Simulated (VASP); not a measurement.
# A single sheet of SnSe2: what the settings do to the work function, part 2 of 2

Aim: find which settings matter for a slab model of a single sheet of SnSe2, and what they cost.

VASP 6.6.1, plane waves and PAW; the level of theory is named at each step.

So far. Step 18 (Another level, functional optB88-vdW, disp nonlocal): Against the base run its depth below the vacuum changes by +0.01 eV. Step 19 (Another level, functional r2SCAN, disp none): Against the base run its depth below the vacuum changes by +0.12 eV.

### Step 20. Side by side

Times are for 4 MPI ranks of Intel Xeon Platinum 8259CL at 2.50GHz (Skylake/Cascade Lake), shared host. The series side by side:

```
no.  functional  highest filled level below the vacuum (eV)   time  memory (GiB)
  1         PBE                                       6.112  8.4 s          0.66
  2      PBEsol                                       6.144  7.6 s          0.67
  3        RPBE                                       6.037  6.4 s          0.66
  4  optB88-vdW                                       6.339   62 s           1.4
  5      r2SCAN                                       6.445   23 s          0.68
```

### Step 21. With spin orbit coupling

This step: LDA, spin-orbit coupling; plane waves and PAW (Se, Sn) (VASP 6.6.1).

For heavy elements spin-orbit coupling shifts the highest filled levels.

Contents of INCAR:

```
SYSTEM = SnSe2
PREC = Normal
ENCUT = 350
EDIFF = 1E-06
NELM = 120
ISMEAR = 0
SIGMA = 0.05
LREAL = .FALSE.
ALGO = Normal
GGA = CA
LNONCOLLINEAR = .TRUE.
MAGMOM = 0 0 0 0 0 0 0 0 0
NBANDS = 28
GGA_COMPAT = .FALSE.
LASPH = .TRUE.
LSORBIT = .TRUE.
LORBIT = 11
LWAVE = .FALSE.
LCHARG = .FALSE.
KPAR = 4
IDIPOL = 3
LDIPOL = .TRUE.
DIPOL = 0.5 0.5 0.5
LVHAR = .TRUE.
LVACPOTAV = .TRUE.
```

Contents of POSCAR:

```
SnSe2
1.0
    3.8110000000      0.0000000000      0.0000000000
   -1.9055000000      3.3004228140      0.0000000000
    0.0000000000      0.0000000000     18.0557280000
Se Sn
2 1
Direct
    0.3333333330      0.6666666670      0.5846193520
    0.6666666670      0.3333333330      0.4153806480
    0.0000000000      0.0000000000      0.5000000000
```

Contents of KPOINTS:

```
Automatic mesh
0
Gamma
9 9 1
0 0 0
```

PAW data sets: Se and Sn (PBE family, release 64).

Started as:

```
$ mpirun -np 4 vasp_ncl
```

Wall time 21 s (4 MPI ranks of Intel Xeon Platinum 8259CL at 2.50GHz (Skylake/Cascade Lake), shared host); peak memory 1.2 GiB.

This step gave:

| Quantity | Value |
| --- | --- |
| free energy (TOTEN) | -13.75 eV |
| Fermi energy | -2.930 eV |
| vacuum levels | 3.108, 3.108 eV |
| ionisation potentials of the upper and lower face | 6.304, 6.304 eV |
| electron affinities of the upper and lower face | 5.390, 5.390 eV |
| highest filled level below the vacuum | 6.304 eV |
| gap on the k-mesh | 0.9149 eV |
| least direct gap on the k-mesh | 1.181 eV |

The spin moment in the PAW sphere vanishes on all atoms.

Against the base run its depth below the vacuum changes by -0.02 eV.

### Step 22. Cost and result by level

Times are for 4 MPI ranks of Intel Xeon Platinum 8259CL at 2.50GHz (Skylake/Cascade Lake), shared host. The runs compared:

```
no.                       run  electronic cycles  bands  pressure (GPa)  eigenvalues first band  VBM (eV)   time  memory (GiB)
  1                  base run                 20     14          0.3336                       1    -3.219  6.4 s           0.6
  2    series over the cutoff                 19     14          0.1650                       1    -3.217  3.6 s          0.46
  3    series over the cutoff                 20     14          0.3397                       1    -3.219  4.8 s          0.53
  4  series over the smearing                 20     14          0.3336                       1    -3.219  6.2 s          0.59
  5  series over the smearing                 20     14          0.3453                       1    -3.223  6.4 s           0.6
  6  with spin orbit coupling                 21     28          0.3513                       5    -3.196   21 s           1.2
```

### Step 23. All runs together

This step: slab, study of settings, base LDA; plane waves and PAW (VASP 6.6.1).

This step runs nothing: it gathers the runs above.

This step gave:

- highest filled level below the vacuum: 6.328 eV

Energies of other functionals are not comparable and are left out. All runs:

```
change from the base run  level below the vacuum (eV)  shift (eV)  energy change (meV/atom)  core seconds
                    base                        6.328           0                         0          25.6
              mesh 3 x 3                        6.322      -0.006                     150.3            12
              mesh 6 x 6                        6.317      -0.011                       4.1          20.8
            mesh 12 x 12                        6.325      -0.003                      -0.3          35.2
              vacuum 5 A                            -           -                       2.5          11.2
              vacuum 8 A                        6.309      -0.019                       0.6          15.2
             vacuum 24 A                        6.329           0                      -0.1          37.6
           cutoff 210 eV                        6.324      -0.004                       1.4          14.4
           cutoff 280 eV                        6.328           0                       0.9          19.2
        smearing 0.02 eV                        6.328           0                         0          24.8
         smearing 0.4 eV                        6.333       0.005                       1.5          25.6
                     PBE                        6.112      -0.216                         -          33.6
                  PBEsol                        6.144      -0.184                         -          30.4
                    RPBE                        6.037      -0.291                         -          25.6
              optB88-vdW                        6.339       0.011                         -           248
                  r2SCAN                        6.445       0.117                         -            92
     spin-orbit coupling                        6.304      -0.024                         -            84
```

### Step 24. Outcome

```
highest filled level below the vacuum : 6.33 eV
```

In words: The base run puts the highest filled level 6.33 eV below the vacuum at the upper face. The meshes tried shift it by about 0.01 eV or less. Among the vacuum widths the largest shift is -0.02 eV (vacuum 8 A, at 0.59 times the cost). The lower cutoffs shift it by about 0.01 eV or less. The smearing widths shift it by about 0.01 eV or less. With vacuum 5 A no flat vacuum forms, so no level is given there, and the line on vacuum widths holds for the others alone. The functionals span 0.41 eV, from RPBE to r2SCAN. The program warns that it found no field-free region at its default tolerance, also in runs whose level could not be checked against a flat part of the potential; that adds doubt to those levels. The thickness of the slab was not varied, and the small cell can't reconstruct. Costs come from a shared host, and the base run also writes a finer density of states, so small ratios mean little. All runs hold the atoms as cut and share one family of PAW data sets, so relaxation and each functional's own lattice are left out.

[Lines on the potential files, build, host, timing and source positions are cut from VASP's logs without a mark.]

[Logs are printed without paths, hosts, clocks, repeated set-up lines and the standing remarks that a program may print on its own settings, such as how far it seeks lower states.]

[Hosts, paths, dates, database ids (printed as entryN), source tags and the programs' standing remarks are cut or masked in the printed files.]

[Runs that stopped without an error message from VASP are left out.]

[In band tables of VASP the shares of atoms and orbitals are scaled to a sum of 1 inside the atoms' spheres.]
